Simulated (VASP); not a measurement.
# YbSn3 (Pm-3m) in VASP: further runs

The runs below take YbSn3 through single point, with LDA.

Everything below comes from runs of VASP 6.6.1. Logs are shortened: lines on timing, memory, paths and dates and some standing lists are left out, and cuts for length are marked.

### 1 The structure

The structure is cubic, space group Pm-3m (No. 221). Conventional cell: a = 4.861 Å, b = 4.861 Å, c = 4.861 Å, α = 90.00°, β = 90.00°, γ = 90.00°. Yb (site symmetry m-3m) has 12 Sn at 3.44 Å as nearest neighbours. Sn (site symmetry 4/mmm) has 4 Yb at 3.44 Å and 8 Sn at 3.44 Å as nearest neighbours.

### 2 Single point, LDA

INCAR

```
SYSTEM = YbSn3
PREC = Accurate ; ENCUT = 520
EDIFF = 1E-6 ; ISMEAR = 0
SIGMA = 0.05 ; LREAL = .False.
LASPH = .True. ; NELM = 60
ALGO = Normal ; ISIF = 2
LWAVE = .False. ; LCHARG = .True.
GGA = CA ; LELF = .True.
LVHAR = .True. ; NBANDS = 41
```

KPOINTS

```
Automatic mesh
0
Gamma
  5 5 5
  0 0 0
```

POSCAR

```
YbSn3
1.0
    4.8610000000      0.0000000000      0.0000000000
    0.0000000000      4.8610000000      0.0000000000
    0.0000000000      0.0000000000      4.8610000000
Yb Sn
1 3
Direct
    0.0000000000      0.0000000000      0.0000000000
    0.0000000000      0.5000000000      0.5000000000
    0.5000000000      0.0000000000      0.5000000000
    0.5000000000      0.5000000000      0.0000000000
```

Potentials or basis: VASP PAW PBE potentials, release 64 (Yb, Sn_d).

On the command line:

```console
> cat potpaw_PBE.64/Yb/POTCAR potpaw_PBE.64/Sn_d/POTCAR > POTCAR
> mpirun -np 1 vasp_std > vasp.out
```

OUTCAR:

```text
SYSTEM = YbSn3
   PREC = Accurate
   ENCUT = 520
   EDIFF = 1E-6
   ISMEAR = 0
   LREAL = .False.
   LASPH = .True.
   NELM = 60
   ISIF = 2
   GGA = CA

 ion  position               nearest neighbor table
   1  0.000  0.000  0.000-   2 3.44   3 3.44   4 3.44   2 3.44   3 3.44   2 3.44   4 3.44   2 3.44
                             3 3.44   4 3.44   3 3.44   4 3.44
   2  0.000  0.500  0.500-   1 3.44   3 3.44   4 3.44   1 3.44   4 3.44   1 3.44   3 3.44   1 3.44
                             3 3.44   4 3.44   4 3.44   3 3.44
   3  0.500  0.000  0.500-   1 3.44   2 3.44   4 3.44   1 3.44   4 3.44   2 3.44   4 3.44   4 3.44
                             1 3.44   2 3.44   1 3.44   2 3.44
   4  0.500  0.500  0.000-   1 3.44   2 3.44   3 3.44   2 3.44   3 3.44   1 3.44   3 3.44   3 3.44
                             1 3.44   2 3.44   2 3.44   1 3.44

  LATTYP: Found a simple cubic cell.
 ALAT       =     4.8610000000

  Lattice vectors:

 A1 = (   4.8610000000,   0.0000000000,   0.0000000000)
 A2 = (   0.0000000000,   4.8610000000,   0.0000000000)
 A3 = (   0.0000000000,   0.0000000000,   4.8610000000)

Analysis of symmetry for initial positions (statically):
=====================================================================
 Subroutine PRICEL returns:
 Original cell was already a primitive cell.

 Routine SETGRP: Setting up the symmetry group for a
 simple cubic supercell.

 Subroutine GETGRP returns: Found 48 space group operations
 (whereof 48 operations were pure point group operations)
 out of a pool of 48 trial point group operations.

The static configuration has the point symmetry O_h .

Analysis of symmetry for dynamics (positions and initial velocities):
=====================================================================
 Subroutine PRICEL returns:
 Original cell was already a primitive cell.

 Routine SETGRP: Setting up the symmetry group for a
 simple cubic supercell.

 Subroutine GETGRP returns: Found 48 space group operations
 (whereof 48 operations were pure point group operations)
 out of a pool of 48 trial point group operations.

The dynamic configuration has the point symmetry O_h .

 Subroutine INISYM returns: Found 48 space group operations
 (whereof 48 operations are pure point group operations),
 and found     1 'primitive' translations

----------------------------------------------------------------------------------------

                                     Primitive cell

[... 79 lines left out ...]
   EDIFF  = 0.1E-05   stopping-criterion for ELM
   LREAL  =      F    real-space projection
   EDIFFG = 0.1E-04   stopping-criterion for IOM
   NSW    =      0    number of steps for IOM
   IBRION =     -1    ionic relax: 0-MD 1-quasi-New 2-CG
   NFREE  =      0    steps in history (QN), initial steepest desc. (CG)
   ISIF   =      2    stress and relaxation
   ISYM   =      2    0-nonsym 1-usesym 2-fastsym
   POTIM  = 0.5000    time-step for ionic-motion
   TEBEG  =    0.0;   TEEND  =   0.0 temperature during run
   PSTRESS=    0.0 pullay stress
   NELECT =      66.0000    total number of electrons
   NUPDOWN=      -1.0000    fix difference up-down
   EMIN   =  10.00;   EMAX   =-10.00  energy-range for DOS
   EFERMI =   0.00;   METHOD = LEGACY
   ISMEAR =     0;   SIGMA  =   0.05  broadening in eV -4-tet -1-fermi 0-gaus
   EFERMI_NEDOS =   21; number of points for ismear=-14 and -15
   IALGO  =     38    algorithm
   IMIX   =      4    mixing-type and parameters
     AMIX     =   0.40;   BMIX     =  1.00
     AMIX_MAG =   1.60;   BMIX_MAG =  1.00
  volume/ion in A,a.u.               =      28.72       193.78
  Fermi-wavevector in a.u.,A,eV,Ry     =   1.361018  2.571951 25.203022  1.852370
  Thomas-Fermi vector in A             =   2.487630
   LORBIT       =      0    0 simple, 1 ext, 2 COOP (PROOUT), +10 PAW based schemes
   GGA     = CA    functional components
   LHFCALC =     F    Hartree Fock is set to
   AEXX    =    0.0000 exact exchange contribution
   IVDW    =     0    specifies the selected vdW correction
   LEPSILON=     F    determine dielectric tensor
   LRPA    =     F    only Hartree local field effects (RPA)
 non-spin polarized calculation
 Gauss-broadening in eV      SIGMA  =   0.05
  energy-cutoff  :      520.00
  volume of cell :      114.86
 maximum number of plane-waves:      3112
   NGX = 19   NGY = 19   NGZ = 19

 number of electron      66.0000032 magnetization

 Free energy of the ion-electron system (eV)
  ---------------------------------------------------
  ext. energy  EPLUGINS =         0.00000000
  ---------------------------------------------------
  free energy    TOTEN  =       -19.16462632 eV

  energy without entropy =      -19.15039980  energy(sigma->0) =      -19.15751306

 E-fermi :   5.7755     XC(G=0): -10.4582

 val. band max:        5.7594633419   @ k =   0.4000   0.2000   0.0000
 cond. band min:       5.7761285383   @ k =   0.4000   0.2000   0.2000
 fundamental gap:      0.0166651964
 Fermi energy:         5.7755393047

 k-point     1 :       0.0000    0.0000    0.0000
  band No.  band energies     occupation
      1     -45.6263      2.00000
      2     -18.1422      2.00000
      3     -18.1422      2.00000
      4     -18.1422      2.00000
      5     -15.3937      2.00000
      6     -15.3928      2.00000
[... 429 lines left out ...]
     40      10.6332      0.00000
     41      10.7133      0.00000

------------------------ aborting loop because EDIFF is reached ----------------------------------------

  FORCE on cell =-STRESS in cart. coord.  units (eV):
  Direction    XX          YY          ZZ          XY          YZ          ZX
  --------------------------------------------------------------------------------------
  -------------------------------------------------------------------------------------
  Total       -5.3697817     -5.3697817     -5.3697817     -0.0000000     -0.0000000      0.0000000
  in kB      -74.9014709    -74.9014709    -74.9014709     -0.0000000     -0.0000000      0.0000000
  external PRESSURE =     -74.9014709 kB  Pullay stress =       0.0000000 kB

 VOLUME and BASIS-vectors are now :
 -----------------------------------------------------------------------------
  energy-cutoff  :      520.00
  volume of cell :      114.86
      direct lattice vectors                 reciprocal lattice vectors
     4.861000000  0.000000000  0.000000000     0.205718988  0.000000000  0.000000000
     0.000000000  4.861000000  0.000000000     0.000000000  0.205718988  0.000000000
     0.000000000  0.000000000  4.861000000     0.000000000  0.000000000  0.205718988

 POSITION                                       TOTAL-FORCE (eV/Angst)
 -----------------------------------------------------------------------------------
      0.00000      0.00000      0.00000         0.000000      0.000000      0.000000
      0.00000      2.43050      2.43050         0.000000      0.000000      0.000000
      2.43050      0.00000      2.43050         0.000000      0.000000      0.000000
      2.43050      2.43050      0.00000         0.000000      0.000000      0.000000
 -----------------------------------------------------------------------------------
    total drift:                                0.000000      0.000000      0.000000

  FREE ENERGIE OF THE ION-ELECTRON SYSTEM (eV)
  ---------------------------------------------------
  free  energy   TOTEN  =       -19.1646263222 eV

  energy  without entropy=      -19.1503997981  energy(sigma->0) =      -19.15751306
```

It took 62 s on 1 thread of Intel Xeon Platinum 8259CL at 2.50GHz (Skylake/Cascade Lake), shared host; peak memory 0.19 GiB.

What came out:

```yaml
Free_energy: -19.1646 eV
Pressure: -7.5 GPa
Band_gap_on_the_k_mesh: none (metal or under the smearing width)
```

Caveat: the PAW data sets were made with another functional, which shifts forces and pressure a little; without U or exact exchange the f levels are misplaced, which can shift volumes. Spin polarisation is off, so any magnetic state and its effect on volume and gap are missing.

### 3 Single point, LDA

INCAR

```
PREC = Accurate
ENCUT = 520
EDIFF = 1E-6
ISMEAR = 0
SIGMA = 0.05
LREAL = F
LASPH = T
NELM = 80
ALGO = Normal
ISIF = 2
LWAVE = F
LCHARG = T
GGA = CA
LELF = T
LVHAR = T
NBANDS = 41
```

KPOINTS

```
regular mesh
0
Gamma
  5 5 5
```

POSCAR is that of step 2.

Potentials or basis: VASP PAW PBE potentials, release 64 (Yb, Sn_d).

On the command line:

```console
> cat potpaw_PBE.64/Yb/POTCAR potpaw_PBE.64/Sn_d/POTCAR > POTCAR
> mpirun -np 1 vasp_std > vasp.out
```

Run time: 62 s. Hardware: 1 thread of Intel Xeon Platinum 8259CL at 2.50GHz (Skylake/Cascade Lake), shared host; peak memory 0.19 GiB.

It converged, with:

```
Free energy            : -19.1646 eV
Pressure               : -7.5 GPa
Band gap on the k mesh : none (metal or under the smearing width)
```

Levels at points of the mesh, in eV from the Fermi level:
```csv
k point,band 29,band 30,band 31,band 32,band 33,band 34,band 35,band 36,band 37,band 38
"(0.00, 0.00, 0.00)",-0.46,-0.39,-0.39,-0.39,1.19,2.14,2.14,2.14,2.69,2.69
```

Caveat: the PAW data sets were made with another functional, which shifts forces and pressure a little; without U or exact exchange the f levels are misplaced, which can shift volumes. Spin polarisation is off, so any magnetic state and its effect on volume and gap are missing.
